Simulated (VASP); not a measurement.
# LaNi2P2 (I4/mmm) in VASP: notebook

The runs below take LaNi2P2 through single point, with PBEsol.

Everything below comes from runs of VASP 6.6.1. Logs are shortened: lines on timing, memory, paths and dates and some standing lists are left out, and cuts for length are marked.

**1. The cell of the first run**

Symmetry: I4/mmm, No. 139, tetragonal system. Conventional cell: a = 4.007 Å, b = 4.007 Å, c = 9.632 Å, α = 90.00°, β = 90.00°, γ = 90.00°. Within 4.1 Å of La (site symmetry 4/mmm) lie 10 P at 3.07 to 3.62 Å and 8 Ni at 3.13 Å and 4 La at 4.01 Å. Within 3.2 Å of Ni (site symmetry -4m2) lie 4 P at 2.34 Å and 4 Ni at 2.83 Å and 4 La at 3.13 Å. Within 3.1 Å of P (site symmetry 4mm) lie 4 Ni at 2.34 Å and 1 P at 2.39 Å and 4 La at 3.07 Å.

**2. Single point, PBEsol**

File INCAR:

```
  PREC = Accurate
  ENCUT = 520
  EDIFF = 1E-7
  ISMEAR = 0
  SIGMA = 0.1
  LREAL = F
  LASPH = T
  NELM = 80
  ALGO = Normal
  ISIF = 2
  LWAVE = F
  LCHARG = T
  GGA = PS
  LELF = T
  LVHAR = T
  NBANDS = 28
```

File KPOINTS:

```
Automatic mesh
0
Gamma
  6 6 6
```

File POSCAR:

```
LaNi2P2
1.0
   -2.0035000000      2.0035000000      4.8160000000
    2.0035000000     -2.0035000000      4.8160000000
    2.0035000000      2.0035000000     -4.8160000000
La Ni P
1 2 2
Direct
    0.0000000000      0.0000000000      0.0000000000
    0.7500000000      0.2500000000      0.5000000000
    0.2500000000      0.7500000000      0.5000000000
    0.3760000000      0.3760000000      0.0000000000
    0.6240000000      0.6240000000      0.0000000000
```

Potentials or basis: VASP PAW PBE potentials, release 64 (La, Ni, P).

Started as:

```console
cat potpaw_PBE.64/La/POTCAR potpaw_PBE.64/Ni/POTCAR potpaw_PBE.64/P/POTCAR > POTCAR
mpirun -np 1 vasp_std > vasp.out
```

OUTCAR:

```text
PREC = Accurate
   ENCUT = 520
   EDIFF = 1E-7
   ISMEAR = 0
   LREAL = F
   LASPH = T
   NELM = 80
   ISIF = 2
   GGA = PS

 ion  position               nearest neighbor table
   1  0.000  0.000  0.000-   5 3.07   5 3.07   5 3.07   4 3.07   5 3.07   4 3.07   4 3.07   4 3.07
                             2 3.13   3 3.13   2 3.13   3 3.13   2 3.13   2 3.13   3 3.13   3 3.13
   2  0.750  0.250  0.500-   4 2.34   5 2.34   4 2.34   5 2.34   3 2.83   3 2.83   3 2.83   3 2.83
                             1 3.13   1 3.13   1 3.13   1 3.13
   3  0.250  0.750  0.500-   4 2.34   5 2.34   4 2.34   5 2.34   2 2.83   2 2.83   2 2.83   2 2.83
                             1 3.13   1 3.13   1 3.13   1 3.13
   4  0.376  0.376  0.000-   2 2.34   3 2.34   3 2.34   2 2.34   5 2.39   1 3.07   1 3.07   1 3.07
                             1 3.07
   5  0.624  0.624  0.000-   3 2.34   2 2.34   2 2.34   3 2.34   4 2.39   1 3.07   1 3.07   1 3.07
                             1 3.07

  LATTYP: Found a body centered tetragonal cell.
 ALAT       =     4.0070000000
 C/A-ratio  =     2.4037933616

  Lattice vectors:

 A1 = (  -2.0035000000,   2.0035000000,   4.8160000000)
 A2 = (   2.0035000000,  -2.0035000000,   4.8160000000)
 A3 = (   2.0035000000,   2.0035000000,  -4.8160000000)

Analysis of symmetry for initial positions (statically):
=====================================================================
 Subroutine PRICEL returns:
 Original cell was already a primitive cell.

 Routine SETGRP: Setting up the symmetry group for a
 body centered tetragonal supercell.

 Subroutine GETGRP returns: Found 16 space group operations
 (whereof 16 operations were pure point group operations)
 out of a pool of 16 trial point group operations.

The static configuration has the point symmetry D_4h.

Analysis of symmetry for dynamics (positions and initial velocities):
=====================================================================
 Subroutine PRICEL returns:
 Original cell was already a primitive cell.

 Routine SETGRP: Setting up the symmetry group for a
 body centered tetragonal supercell.

 Subroutine GETGRP returns: Found 16 space group operations
 (whereof 16 operations were pure point group operations)
 out of a pool of 16 trial point group operations.

The dynamic configuration has the point symmetry D_4h.

 Subroutine INISYM returns: Found 16 space group operations
 (whereof 16 operations are pure point group operations),
 and found     1 'primitive' translations

----------------------------------------------------------------------------------------

                                     Primitive cell

  volume of cell :      77.3259

  direct lattice vectors                    reciprocal lattice vectors
    -2.003500000  2.003500000  4.816000000     0.000000000  0.249563264  0.103820598
     2.003500000 -2.003500000  4.816000000     0.249563264  0.000000000  0.103820598
     2.003500000  2.003500000 -4.816000000     0.249563264  0.249563264  0.000000000

  length of vectors
     5.587654293  5.587654293  5.587654293     0.270297132  0.270297132  0.352935753

  position of ions in fractional coordinates (direct lattice)
     0.000000000  0.000000000  0.000000000
     0.750000000  0.250000000  0.500000000
     0.250000000  0.750000000  0.500000000
     0.376000000  0.376000000  0.000000000
     0.624000000  0.624000000  0.000000000

  ion indices of the primitive-cell ions
   primitive index   ion index
                 1           1
                 2           2
                 3           3
                 4           4
                 5           5

----------------------------------------------------------------------------------------

 KPOINTS: Automatic mesh

Automatic generation of k-mesh.
 Grid dimensions read from file:
 generate k-points for:    6    6    6

 Generating k-lattice:

  Cartesian coordinates                     Fractional coordinates (reciprocal lattice)
     0.000000000  0.041593877  0.017303433     0.166666667  0.000000000  0.000000000
     0.041593877  0.000000000  0.017303433     0.000000000  0.166666667  0.000000000
     0.041593877  0.041593877  0.000000000     0.000000000  0.000000000  0.166666667

  Length of vectors
     0.045049522  0.045049522  0.058822626

  Shift w.r.t. Gamma in fractional coordinates (k-lattice)
     0.000000000  0.000000000  0.000000000

 Subroutine IBZKPT returns following result:
 ===========================================

 Found     30 irreducible k-points:

 Following reciprocal coordinates:
            Coordinates               Weight
  0.000000  0.000000  0.000000      1.000000
  0.166667  0.000000 -0.000000      8.000000
  0.333333 -0.000000  0.000000      8.000000
  0.500000  0.000000 -0.000000      4.000000
  0.166667  0.166667 -0.000000      8.000000
  0.333333  0.166667  0.000000     16.000000
[... 16 lines left out ...]
 -0.333333 -0.333333  0.166667      8.000000
 -0.166667 -0.333333  0.166667      8.000000
 [... further k-points ...]
   k-points           NKPTS =     30   k-points in BZ     NKDIM =     30   number of bands    NBANDS=     28
   number of dos      NEDOS =    301   number of ions     NIONS =      5
   total plane-waves  NPLWV =  74088
   dimension x,y,z NGX =    42 NGY =   42 NGZ =   42
   dimension x,y,z NGXF=    84 NGYF=   84 NGZF=   84
   ions per type =               1   2   2
   NGX,Y,Z   is equivalent  to a cutoff of  12.50, 12.50, 12.50 a.u.
   NGXF,Y,Z  is equivalent  to a cutoff of  24.99, 24.99, 24.99 a.u.
 SYSTEM =  unknown system
   PREC   = accura    normal or accurate (medium, high low for compatibility)
   ISTART =      0    job   : 0-new  1-cont  2-samecut
   ICHARG =      2    charge: 1-file 2-atom 10-const
   ISPIN  =      1    spin polarized calculation?
   LNONCOLLINEAR =      F non collinear calculations
   LSORBIT =      F    spin-orbit coupling
   LASPH  =      T    aspherical Exc in radial PAW
   ENCUT  =  520.0 eV  38.22 Ry    6.18 a.u.  10.39 10.39 10.39*2*pi/ulx,y,z
   NELM   =     80;   NELMIN=  2; NELMDL= -5     # of ELM steps
   EDIFF  = 0.1E-06   stopping-criterion for ELM
   LREAL  =      F    real-space projection
   EDIFFG = 0.1E-05   stopping-criterion for IOM
   NSW    =      0    number of steps for IOM
   IBRION =     -1    ionic relax: 0-MD 1-quasi-New 2-CG
   NFREE  =      0    steps in history (QN), initial steepest desc. (CG)
   ISIF   =      2    stress and relaxation
   ISYM   =      2    0-nonsym 1-usesym 2-fastsym
   POTIM  = 0.5000    time-step for ionic-motion
   TEBEG  =    0.0;   TEEND  =   0.0 temperature during run
   PSTRESS=    0.0 pullay stress
   NELECT =      41.0000    total number of electrons
   NUPDOWN=      -1.0000    fix difference up-down
   EMIN   =  10.00;   EMAX   =-10.00  energy-range for DOS
   EFERMI =   0.00;   METHOD = LEGACY
   ISMEAR =     0;   SIGMA  =   0.10  broadening in eV -4-tet -1-fermi 0-gaus
   EFERMI_NEDOS =   21; number of points for ismear=-14 and -15
   IALGO  =     38    algorithm
   IMIX   =      4    mixing-type and parameters
     AMIX     =   0.40;   BMIX     =  1.00
     AMIX_MAG =   1.60;   BMIX_MAG =  1.00
  volume/ion in A,a.u.               =      15.47       104.36
  Fermi-wavevector in a.u.,A,eV,Ry     =   1.325036  2.503955 23.888032  1.755721
  Thomas-Fermi vector in A             =   2.454527
   LORBIT       =      0    0 simple, 1 ext, 2 COOP (PROOUT), +10 PAW based schemes
   GGA     = PS    functional components
   LHFCALC =     F    Hartree Fock is set to
   AEXX    =    0.0000 exact exchange contribution
   IVDW    =     0    specifies the selected vdW correction
   LEPSILON=     F    determine dielectric tensor
   LRPA    =     F    only Hartree local field effects (RPA)
 non-spin polarized calculation
 Gauss-broadening in eV      SIGMA  =   0.10
  energy-cutoff  :      520.00
  volume of cell :       77.33
 maximum number of plane-waves:      2113
 NGX is ok and might be reduce to    42
   NGX = 21   NGY = 21   NGZ = 21

 number of electron      41.0000008 magnetization

 Free energy of the ion-electron system (eV)
  ---------------------------------------------------
  ext. energy  EPLUGINS =         0.00000000
  ---------------------------------------------------
  free energy    TOTEN  =       -34.45769216 eV

  energy without entropy =      -34.44694195  energy(sigma->0) =      -34.45231705

 E-fermi :  10.1609     XC(G=0): -11.8649

 val. band max:       10.1484575624   @ k =  -0.1667   0.5000   0.1667
 cond. band min:      10.1776515792   @ k =   0.0000   0.0000   0.0000
 fundamental gap:      0.0291940168
 Fermi energy:        10.1609229886

 k-point     1 :       0.0000    0.0000    0.0000
  band No.  band energies     occupation
      1     -21.8781      2.00000
      2      -5.8819      2.00000
      3      -5.6217      2.00000
      4      -5.6217      2.00000
      5      -2.9804      2.00000
      6       0.5955      2.00000
[... 20 lines left out ...]
     27      13.1861      0.00000
     28      13.1861      0.00000

 k-point     2 :       0.1667    0.0000   -0.0000
  band No.  band energies     occupation
      1     -21.8672      2.00000
      2      -5.9350      2.00000
      3      -5.8585      2.00000
      4      -5.5972      2.00000
      5      -2.5357      2.00000
      6       0.3661      2.00000
[... 20 lines left out ...]
     27      13.1402      0.00000
     28      13.1985      0.00000

 k-point     3 :       0.3333   -0.0000    0.0000
  band No.  band energies     occupation
      1     -21.8454      2.00000
      2      -6.3863      2.00000
      3      -5.8379      2.00000
      4      -5.5474      2.00000
      5      -1.6909      2.00000
      6      -0.0902      2.00000
[... 616 lines left out ...]
      3      -5.9035      2.00000
      4      -5.7618      2.00000
      5      -1.8422      2.00000
      6      -0.3840      2.00000
[... 20 lines left out ...]
     27      13.0350      0.00000
     28      13.0434      0.00000

 k-point    24 :      -0.1667   -0.3333    0.1667
  band No.  band energies     occupation
      1     -21.8657      2.00000
      2      -6.0148      2.00000
      3      -5.8794      2.00000
      4      -5.5983      2.00000
      5      -2.2352      2.00000
      6      -0.1547      2.00000
[... 20 lines left out ...]
     27      13.1087      0.00000
     28      13.1698      0.00000

 [... further k-points ...]

------------------------ aborting loop because EDIFF is reached ----------------------------------------

  FORCE on cell =-STRESS in cart. coord.  units (eV):
  Direction    XX          YY          ZZ          XY          YZ          ZX
  --------------------------------------------------------------------------------------
  -------------------------------------------------------------------------------------
  Total       -2.8527466     -2.8527466     -3.1230999      0.0000000      0.0000000     -0.0000000
  in kB      -59.1083196    -59.1083196    -64.7099843      0.0000000      0.0000000     -0.0000000
  external PRESSURE =     -60.9755412 kB  Pullay stress =       0.0000000 kB

 VOLUME and BASIS-vectors are now :
 -----------------------------------------------------------------------------
  energy-cutoff  :      520.00
  volume of cell :       77.33
      direct lattice vectors                 reciprocal lattice vectors
    -2.003500000  2.003500000  4.816000000     0.000000000  0.249563264  0.103820598
     2.003500000 -2.003500000  4.816000000     0.249563264  0.000000000  0.103820598
     2.003500000  2.003500000 -4.816000000     0.249563264  0.249563264  0.000000000

 POSITION                                       TOTAL-FORCE (eV/Angst)
 -----------------------------------------------------------------------------------
      0.00000      0.00000      0.00000        -0.000000     -0.000000      0.000000
      0.00000      2.00350      2.40800        -0.000000     -0.000000      0.000000
      2.00350      0.00000      2.40800        -0.000000     -0.000000      0.000000
      0.00000      0.00000      3.62163         0.000000      0.000000     -0.832683
      0.00000      0.00000      6.01037         0.000000      0.000000      0.832683
 -----------------------------------------------------------------------------------
    total drift:                               -0.000000     -0.000000      0.000000

  FREE ENERGIE OF THE ION-ELECTRON SYSTEM (eV)
  ---------------------------------------------------
  free  energy   TOTEN  =       -34.4576921571 eV

  energy  without entropy=      -34.4469419490  energy(sigma->0) =      -34.45231705
```

It took 3.3 min on 1 thread of Intel Xeon Platinum 8259CL at 2.50GHz (Skylake/Cascade Lake), shared host; peak memory 0.31 GiB.

Results:

* Free energy: -34.4577 eV
* Pressure: -6.1 GPa
* Largest force: 0.833 eV/Å
* Band gap on the k mesh: zero (an odd number of electrons rules out a gap without spin polarisation)

Forces on the atoms (eV/Å):
```
La   0.000  0.000  0.000
Ni   0.000  0.000  0.000
Ni   0.000  0.000  0.000
P    0.000  0.000 -0.833
P    0.000  0.000  0.833
```

Stress tensor (GPa, compression positive):
```
-5.91  0.00  0.00
 0.00 -5.91  0.00
 0.00  0.00 -6.47
```

Caveat: the cell stands under tension; the PAW data sets were made with another functional, which shifts forces and pressure a little; spin-orbit coupling is left out, which moves the levels of the heavy elements.

**3. Single point, PBEsol**

This run uses another cell than the first one, of 14.90 Å³/atom.

File INCAR:

```
PREC     = Accurate       # precision mode
ENCUT    = 520            # plane-wave cutoff, eV
EDIFF    = 1E-6           # SCF threshold, eV
ISMEAR   = 0              # smearing method
SIGMA    = 0.1            # smearing width, eV
LREAL    = False          # projectors in reciprocal space
LASPH    = True           # aspherical terms in the spheres
NELM     = 60             # most SCF steps
ALGO     = Normal         # electronic algorithm
ISIF     = 2              # what is computed and relaxed
LWAVE    = False          # write WAVECAR
LCHARG   = False          # write CHGCAR
GGA      = PS             # functional
NBANDS   = 28             # bands
```

File KPOINTS:

```
Automatic mesh
0
Gamma
  8 8 8
```

File POSCAR:

```
LaNi2P2
1.0
   -1.9849949322      1.9849949322      4.7258076369
    1.9849949322     -1.9849949322      4.7258076369
    1.9849949322      1.9849949322     -4.7258076369
La Ni P
1 2 2
Direct
    0.0000000000      0.0000000000      0.0000000000
    0.7500000000      0.2500000000      0.5000000000
    0.2500000000      0.7500000000      0.5000000000
    0.3698485825      0.3698485825      0.0000000000
    0.6301514175      0.6301514175      0.0000000000
```

Potentials or basis: VASP PAW PBE potentials, release 64 (La, Ni, P).

Started as:

```console
cat potpaw_PBE.64/La/POTCAR potpaw_PBE.64/Ni/POTCAR potpaw_PBE.64/P/POTCAR > POTCAR
mpirun -np 1 vasp_std > vasp.out
```

OUTCAR:

```text
PREC = Accurate
   ENCUT = 520
   EDIFF = 1E-6
   ISMEAR = 0
   LREAL = False
   LASPH = True
   NELM = 60
   ISIF = 2
   GGA = PS

 ion  position               nearest neighbor table
   1  0.000  0.000  0.000-   5 3.06   5 3.06   5 3.06   4 3.06   5 3.06   4 3.06   4 3.06   4 3.06
                             2 3.09   2 3.09   3 3.09   3 3.09   2 3.09   3 3.09   2 3.09   3 3.09
   2  0.750  0.250  0.500-   4 2.29   5 2.29   4 2.29   5 2.29   3 2.81   3 2.81   3 2.81   3 2.81
                             1 3.09   1 3.09   1 3.09   1 3.09
   3  0.250  0.750  0.500-   4 2.29   5 2.29   4 2.29   5 2.29   2 2.81   2 2.81   2 2.81   2 2.81
                             1 3.09   1 3.09   1 3.09   1 3.09
   4  0.370  0.370  0.000-   2 2.29   3 2.29   3 2.29   2 2.29   5 2.46   1 3.06   1 3.06   1 3.06
                             1 3.06
   5  0.630  0.630  0.000-   3 2.29   2 2.29   2 2.29   3 2.29   4 2.46   1 3.06   1 3.06   1 3.06
                             1 3.06

  LATTYP: Found a body centered tetragonal cell.
 ALAT       =     3.9699898644
 C/A-ratio  =     2.3807655930

  Lattice vectors:

 A1 = (  -1.9849949322,   1.9849949322,   4.7258076369)
 A2 = (   1.9849949322,  -1.9849949322,   4.7258076369)
 A3 = (   1.9849949322,   1.9849949322,  -4.7258076369)

Analysis of symmetry for initial positions (statically):
[... 185 lines left out ...]
 Fermi energy:        10.6977586062

 k-point     1 :       0.0000    0.0000    0.0000
  band No.  band energies     occupation
      1     -21.2819      2.00000
      2      -5.3510      2.00000
      3      -5.0220      2.00000
      4      -5.0220      2.00000
      5      -2.6036      2.00000
      6       0.8677      2.00000
[... 733 lines left out ...]
     27      13.6799      0.00000
     28      13.8152      0.00000

 [... further k-points ...]

------------------------ aborting loop because EDIFF is reached ----------------------------------------

  FORCE on cell =-STRESS in cart. coord.  units (eV):
  Direction    XX          YY          ZZ          XY          YZ          ZX
  --------------------------------------------------------------------------------------
  -------------------------------------------------------------------------------------
  Total        0.0482618      0.0482618      0.2847980      0.0000000      0.0000000     -0.0000000
  in kB        1.0381484      1.0381484      6.1262213      0.0000000      0.0000000     -0.0000000
  external PRESSURE =       2.7341727 kB  Pullay stress =       0.0000000 kB

 VOLUME and BASIS-vectors are now :
 -----------------------------------------------------------------------------
  energy-cutoff  :      520.00
  volume of cell :       74.48
      direct lattice vectors                 reciprocal lattice vectors
    -1.984994932  1.984994932  4.725807637     0.000000000  0.251889812  0.105802021
     1.984994932 -1.984994932  4.725807637     0.251889812  0.000000000  0.105802021
     1.984994932  1.984994932 -4.725807637     0.251889812  0.251889812  0.000000000

 POSITION                                       TOTAL-FORCE (eV/Angst)
 -----------------------------------------------------------------------------------
      0.00000      0.00000      0.00000        -0.000000     -0.000000     -0.000000
      0.00000      1.98499      2.36290        -0.000000     -0.000000     -0.000000
      1.98499      0.00000      2.36290        -0.000000     -0.000000     -0.000000
      0.00000      0.00000      3.49567         0.000000      0.000000     -0.014087
      0.00000      0.00000      5.95595        -0.000000     -0.000000      0.014087
 -----------------------------------------------------------------------------------
    total drift:                               -0.000000     -0.000000      0.000000

  FREE ENERGIE OF THE ION-ELECTRON SYSTEM (eV)
  ---------------------------------------------------
  free  energy   TOTEN  =       -34.5623852565 eV

  energy  without entropy=      -34.5515755253  energy(sigma->0) =      -34.55698039
```

stdout:

```text
POSCAR found type information on POSCAR LaNiP
 POSCAR found :  3 types and       5 ions
 scaLAPACK will be used
 -----------------------------------------------------------------------------
|                                                                             |
|                                                                             |
|     You enforced a specific xc type in the INCAR file but a different       |
|     I HOPE YOU KNOW WHAT YOU ARE DOING!                                     |
|                                                                             |
 -----------------------------------------------------------------------------

 LDA part: xc-table for (Slater+PW92), standard interpolation
 POSCAR, INCAR and KPOINTS ok, starting setup
 FFT: planning ... GRIDC
 FFT: planning ... GRID_SOFT
 FFT: planning ... GRID
 WAVECAR not read
 entering main loop
```

Wall time 4.4 min (1 thread of Intel Xeon Platinum 8259CL at 2.50GHz (Skylake/Cascade Lake), shared host); peak memory 0.35 GiB.

Results:

```yaml
Free_energy: -34.5624 eV
Pressure: 0.3 GPa
Largest_force: 0.014 eV/Å
Band_gap_on_the_k_mesh: zero (an odd number of electrons rules out a gap without spin polarisation)
```

Forces in eV/Å, atoms in the order of the input:
```
La   0.000  0.000  0.000
Ni   0.000  0.000  0.000
Ni   0.000  0.000  0.000
P    0.000  0.000 -0.014
P    0.000  0.000  0.014
```

Caveat: the PAW data sets were made with another functional, which shifts forces and pressure a little; spin-orbit coupling is left out, which moves the levels of the heavy elements. Spin polarisation is off, so any magnetic state and its effect on volume and gap are missing.

(Part 1 of 2 ends here.)

The gap in the log of VASP goes by the Fermi energy; the results here count the filled bands.